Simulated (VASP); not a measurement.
**AlAs: excitons from the Bethe-Salpeter equation**

Wanted: the lowest vertical excitons of AlAs and its absorption. The cell is of the zinc-blende type, one of the forms listed for this formula. The start is a cell from a database of measured crystal structures.

Method: LDA; plane waves and PAW (As_GW, Al_GW), in the first sound run; inputs show where later runs differ, in VASP 6.6.1.

### 1. Starting point

The structure is cubic, space group F-43m (No. 216). The conventional cell has a = 5.661 Å, b = 5.661 Å, c = 5.661 Å, α = 90.00°, β = 90.00°, γ = 90.00°. Nearest to As lie 4 Al at 2.45 Å. Nearest to Al lie 4 As at 2.45 Å. Farther neighbours are not listed.

### 2. Ground state

The orbitals come from a self-consistent LDA run. EDIFF is tight for accurate orbitals, and a narrow smearing avoids fractional occupations.

Input file INCAR:

```
SYSTEM = AlAs
PREC = Accurate
ENCUT = 300
EDIFF = 1E-08
NELM = 100
ISMEAR = 0
SIGMA = 0.01
LREAL = .FALSE.
ALGO = Normal
GGA = CA
NBANDS = 10
LORBIT = 11
LWAVE = .TRUE.
LCHARG = .FALSE.
KPAR = 8
```

Input file POSCAR:

```
AlAs
1.0
    0.0000000000      2.8304000000      2.8304000000
    2.8304000000      0.0000000000      2.8304000000
    2.8304000000      2.8304000000      0.0000000000
As Al
1 1
Direct
    0.7500000000      0.7500000000      0.7500000000
    0.0000000000      0.0000000000      0.0000000000
```

Input file KPOINTS:

```
Automatic mesh
0
Gamma
8 8 8
0 0 0
```

The projector-augmented-wave data sets are As_GW and Al_GW (LDA family, release 64).

Command:

```bash
mpirun -np 8 vasp_std
```

The program printed:

```text
[banner, memory and clock lines left out]
running    8 mpi-ranks, on    1 nodes
 distrk:  each k-point on    1 cores,    8 groups
 distr:  one band on    1 cores,    1 groups

 POSCAR found type information on POSCAR AsAl
 POSCAR found :  2 types and       2 ions
|                                                                             |
|           W    W    AA    RRRRR   N    N  II  N    N   GGGG   !!!           |
|           W    W   A  A   R    R  NN   N  II  NN   N  G    G  !!!           |
|           W    W  A    A  R    R  N N  N  II  N N  N  G       !!!           |
|           W WW W  AAAAAA  RRRRR   N  N N  II  N  N N  G  GGG   !            |
|           WW  WW  A    A  R   R   N   NN  II  N   NN  G    G                |
|           W    W  A    A  R    R  N    N  II  N    N   GGGG   !!!           |
|                                                                             |
|     For optimal performance we recommend to set                             |
|       NCORE = 2 up to number-of-cores-per-socket                            |
|     NCORE specifies how many cores store one orbital (NPAR=cpu/NCORE).      |
|     This setting can greatly improve the performance of VASP for DFT.       |
|     The default, NCORE=1 might be grossly inefficient on modern             |
|     multi-core architectures or massively parallel machines. Do your        |
|     Unfortunately you need to use the default for GW and RPA                |
|     calculations (for HF NCORE is supported but not extensively tested      |
|     yet).                                                                   |
|                                                                             |

 LDA part: xc-table for (Slater(with rela. corr.)+CA(PZ))
 , standard interpolation
 POSCAR, INCAR and KPOINTS ok, starting setup
 FFT: planning ... GRIDC
 FFT: planning ... GRID_SOFT
 FFT: planning ... GRID
 WAVECAR not read
 entering main loop
       N       E                     dE             d eps       ncg     rms          rms(c)
DAV:   1     0.846044032186E+01    0.84604E+01   -0.30241E+03   580   0.493E+02
DAV:   2    -0.100617453927E+02   -0.18522E+02   -0.18109E+02   800   0.759E+01
DAV:   3    -0.108255895497E+02   -0.76384E+00   -0.76267E+00   718   0.168E+01
DAV:   4    -0.108375906446E+02   -0.12001E-01   -0.12000E-01   780   0.205E+00
DAV:   5    -0.108377522521E+02   -0.16161E-03   -0.16161E-03   702   0.208E-01    0.278E+00
DAV:   6    -0.105826616702E+02    0.25509E+00   -0.42943E-01   626   0.254E+00    0.147E+00
DAV:   7    -0.105265008845E+02    0.56161E-01   -0.18550E-01   726   0.178E+00    0.463E-01
DAV:   8    -0.105228340658E+02    0.36668E-02   -0.13183E-02   632   0.564E-01    0.549E-02
DAV:   9    -0.105228102776E+02    0.23788E-04   -0.88411E-04   666   0.154E-01    0.243E-02
DAV:  10    -0.105228067938E+02    0.34839E-05   -0.68005E-05   636   0.402E-02    0.320E-03
DAV:  11    -0.105228081173E+02   -0.13235E-05   -0.10582E-05   712   0.157E-02    0.397E-03
DAV:  12    -0.105228072944E+02    0.82289E-06   -0.25159E-06   652   0.703E-03    0.569E-04
DAV:  13    -0.105228072877E+02    0.66825E-08   -0.20557E-07   716   0.229E-03    0.119E-04
DAV:  14    -0.105228072882E+02   -0.54160E-09   -0.50215E-09   414   0.465E-04
   1 F= -.10522807E+02 E0= -.10522807E+02  d E =-.836971E-30
 writing wavefunctions
```

The job ended after 1.2 s (8 MPI ranks of Intel Xeon 6975P-C (Granite Rapids), shared host; peak memory 0.98 GiB).

Lines that name or quote the potential files are left out of all logs, and their timing lines are given in words.

From OUTCAR (step 2):

```text
ion  position               nearest neighbor table
   1  0.750  0.750  0.750-   2 2.45   2 2.45   2 2.45   2 2.45
   2  0.000  0.000  0.000-   1 2.45   1 2.45   1 2.45   1 2.45

  LATTYP: Found a face centered cubic cell.
 ALAT       =     5.6608000000

 Subroutine GETGRP returns: Found 24 space group operations
 (whereof 24 operations were pure point group operations)

The static configuration has the point symmetry T_d .

 Found     29 irreducible k-points:

   k-points           NKPTS =     29   k-points in BZ     NKDIM =     29   number of bands    NBANDS=     10

   dimension x,y,z NGX =    24 NGY =   24 NGZ =   24
   dimension x,y,z NGXF=    48 NGYF=   48 NGZF=   48

   ENCUT  =  300.0 eV  22.05 Ry    4.70 a.u.   5.65  5.65  5.65*2*pi/ulx,y,z

   NELECT =       8.0000    total number of electrons

 k-points in reciprocal lattice and weights: Automatic mesh
   0.00000000  0.00000000  0.00000000       0.002
   0.12500000  0.00000000  0.00000000       0.016
   0.25000000  0.00000000  0.00000000       0.016
   0.37500000  0.00000000  0.00000000       0.016
   0.50000000  0.00000000  0.00000000       0.008
   0.12500000  0.12500000  0.00000000       0.012
   0.25000000  0.12500000  0.00000000       0.047
   0.37500000  0.12500000  0.00000000       0.047
   0.50000000  0.12500000  0.00000000       0.047
[...]
-0.37500000  0.50000000  0.12500000       0.023
  -0.25000000  0.50000000  0.25000000       0.012

 average (electrostatic) potential at core
       1 -53.4150       2 -56.1548

 E-fermi :   3.4587

 k-point     1 :       0.0000    0.0000    0.0000
  band No.  band energies     occupation
      1      -8.5153      2.00000
      2       3.3819      2.00000
      3       3.3819      2.00000
      4       3.3819      2.00000
      5       5.2550      0.00000
      6       7.6280      0.00000
      7       7.6280      0.00000
      8       7.6280      0.00000
      9      12.0053      0.00000
    ...

 k-point     2 :       0.1250    0.0000    0.0000
  band No.  band energies     occupation
      1      -8.3628      2.00000
      2       1.9247      2.00000
      3       3.2205      2.00000
      4       3.2205      2.00000
      5       6.0397      0.00000
      6       7.9090      0.00000
      7       7.9090      0.00000
      8       8.0007      0.00000
      9      11.7895      0.00000
    ...

 k-point     3 :       0.2500    0.0000    0.0000
  band No.  band energies     occupation
      1      -7.9395      2.00000
      2      -0.0357      2.00000
      3       2.9023      2.00000
      4       2.9024      2.00000
      5       5.8763      0.00000
      6       8.2494      0.00000
      7       8.2494      0.00000
      8       9.7062      0.00000
      9      11.6699      0.00000
    ...

  Total       -0.2871588     -0.2871588     -0.2871588      0.0000000      0.0000000     -0.0000000
  in kB      -10.1451701    -10.1451701    -10.1451701      0.0000000      0.0000000     -0.0000000
  external PRESSURE =     -10.1451701 kB  Pullay stress =       0.0000000 kB

  energy-cutoff  :      300.00
  volume of cell :       45.35
      direct lattice vectors                 reciprocal lattice vectors
     0.000000000  2.830400000  2.830400000    -0.176653477  0.176653477  0.176653477
     2.830400000  0.000000000  2.830400000     0.176653477 -0.176653477  0.176653477
     2.830400000  2.830400000  0.000000000     0.176653477  0.176653477 -0.176653477

 POSITION                                       TOTAL-FORCE (eV/Angst)
 -----------------------------------------------------------------------------------
      4.24560      4.24560      4.24560         0.000000     -0.000000     -0.000000
      0.00000      0.00000      0.00000        -0.000000      0.000000      0.000000
 -----------------------------------------------------------------------------------
    total drift:                                0.000000      0.000000     -0.000000

  FREE ENERGIE OF THE ION-ELECTRON SYSTEM (eV)
  ---------------------------------------------------
  free  energy   TOTEN  =       -10.5228072882 eV

  energy  without entropy=      -10.5228072882  energy(sigma->0) =      -10.52280729

 total charge
# of ion       s       p       d       tot
------------------------------------------
    1        1.185   1.660   0.024   2.870
    2        0.488   0.467   0.070   1.024
--------------------------------------------------
tot          1.673   2.127   0.094   3.894

[... 3 further parts left out ...]
```

The gap is read on the k-mesh alone, so it is an upper bound where the band edges lie off the mesh.

Numbers from this step:

| Item | Value |
| --- | --- |
| free energy (TOTEN) | -10.52 eV |
| Fermi energy | 3.459 eV |
| pressure | -1.015 GPa |
| gap on the k-mesh | 1.340 eV |
| least direct gap on the k-mesh | 1.873 eV |

The cell has a gap of 1.34 eV on this mesh. Spin-orbit coupling is left out, which can shift or reorder these edges.

### 3. Empty bands

The next step needs empty bands that the ground-state run didn't converge, so the Hamiltonian is diagonalised exactly for NBANDS bands, in a single step. LOPTICS writes the k-derivatives of the orbitals (WAVEDER), which give the long-wavelength limit of the screening.

Input file INCAR:

```
SYSTEM = AlAs
PREC = Accurate
ENCUT = 300
ISMEAR = 0
SIGMA = 0.01
LREAL = .FALSE.
GGA = CA
NBANDS = 104
ALGO = Exact
NELM = 1
LWAVE = .TRUE.
LCHARG = .FALSE.
LOPTICS = .TRUE.
NEDOS = 1000
CSHIFT = 0.1
```

POSCAR is that of step 2.

KPOINTS is that of step 2.

Command:

```bash
mpirun -np 8 vasp_std
```

The program printed:

```text
[banner, memory and clock lines left out]
running    8 mpi-ranks, on    1 nodes
 distrk:  each k-point on    8 cores,    1 groups
 distr:  one band on    1 cores,    8 groups

 POSCAR found type information on POSCAR AsAl
 POSCAR found :  2 types and       2 ions
 [... a notice as in an earlier step ...]

 LDA part: xc-table for (Slater(with rela. corr.)+CA(PZ))
 , standard interpolation
 found WAVECAR, reading the header
  number of bands has changed, file:    10 present:   104
  trying to continue reading WAVECAR, but it might fail
 POSCAR, INCAR and KPOINTS ok, starting setup
 FFT: planning ... GRIDC
 FFT: planning ... GRID_SOFT
 FFT: planning ... GRID
 reading WAVECAR
 random initialization beyond band           10
 the WAVECAR file was read successfully
 initial charge from wavefunction
 entering main loop
       N       E                     dE             d eps       ncg     rms          rms(c)
DIA:   1    -0.105228072885E+02   -0.10523E+02    0.00000E+00     0   0.000E+00
   1 F= -.10522807E+02 E0= -.10522807E+02  d E =-.770282E-17
 writing wavefunctions
 optical routines
 imaginary and real dielectric function
 recalculating local potential from charge density
 direction            1
 direction            2
 direction            3
```

It took 2.8 s on 8 MPI ranks; peak memory 1 GiB.

Parts of OUTCAR (step 3):

```text
The static configuration has the point symmetry T_d .

 Found     29 irreducible k-points:

   k-points           NKPTS =     29   k-points in BZ     NKDIM =     29   number of bands    NBANDS=    104

   NELECT =       8.0000    total number of electrons

 E-fermi :   3.4359

 k-point     2 :       0.1250    0.0000    0.0000
  band No.  band energies     occupation
      1      -8.3628      2.00000
      2       1.9247      2.00000
      3       3.2204      2.00000
      4       3.2204      2.00000
      5       6.0397      0.00000
      6       7.9090      0.00000
      7       7.9090      0.00000
      8       8.0007      0.00000
      9      11.7895      0.00000
    ...

 k-point     3 :       0.2500    0.0000    0.0000
  band No.  band energies     occupation
      1      -7.9396      2.00000
      2      -0.0357      2.00000
      3       2.9023      2.00000
      4       2.9023      2.00000
      5       5.8763      0.00000
      6       8.2494      0.00000
      7       8.2494      0.00000
      8       9.7062      0.00000
      9      11.6699      0.00000
    ...

  Total       -0.2869701     -0.2869701     -0.2869701      0.0000000      0.0000000     -0.0000000
  in kB      -10.1385025    -10.1385025    -10.1385025      0.0000000      0.0000000     -0.0000000
  external PRESSURE =     -10.1385025 kB  Pullay stress =       0.0000000 kB

 POSITION                                       TOTAL-FORCE (eV/Angst)
 -----------------------------------------------------------------------------------
      4.24560      4.24560      4.24560        -0.000000     -0.000000     -0.000000
      0.00000      0.00000      0.00000         0.000000      0.000000      0.000000
 -----------------------------------------------------------------------------------
    total drift:                                0.000000      0.000000     -0.000000

  FREE ENERGIE OF THE ION-ELECTRON SYSTEM (eV)
  ---------------------------------------------------
  free  energy   TOTEN  =       -10.5228072885 eV

  energy  without entropy=      -10.5228072885  energy(sigma->0) =      -10.52280729

 plasma frequency squared (from intraband transitions) (eV^2)
  --------------------------------------------------------------------------------------
       0.000       0.000       0.000
       0.000       0.000      -0.000
       0.000       0.000       0.000

[... 9 parts as in an earlier step ...]

[... 3 further parts left out ...]
```

WAVECAR now holds 104 bands for 8 electrons. Its independent-particle dielectric tensor has xx, yy, zz = 10.9, 10.9, 10.9 on this mesh, which isn't tested for convergence in mesh or bands and lacks local fields.

(Part 1 of 4 ends here.)

[Lines on the potential files, build, host, timing and source positions are cut from VASP's logs without a mark.]

[Logs are printed without paths, hosts, clocks, repeated set-up lines and the standing remarks that a program may print on its own settings, such as how far it seeks lower states.]

[Hosts, paths, dates, database ids (printed as entryN), source tags and the programs' standing remarks are cut or masked in the printed files.]

[Pressures printed for these runs are not shown converged in the cutoff: they can be off by several GPa and have the wrong sign.]

[In band tables of VASP the shares of atoms and orbitals are scaled to a sum of 1 inside the atoms' spheres.]
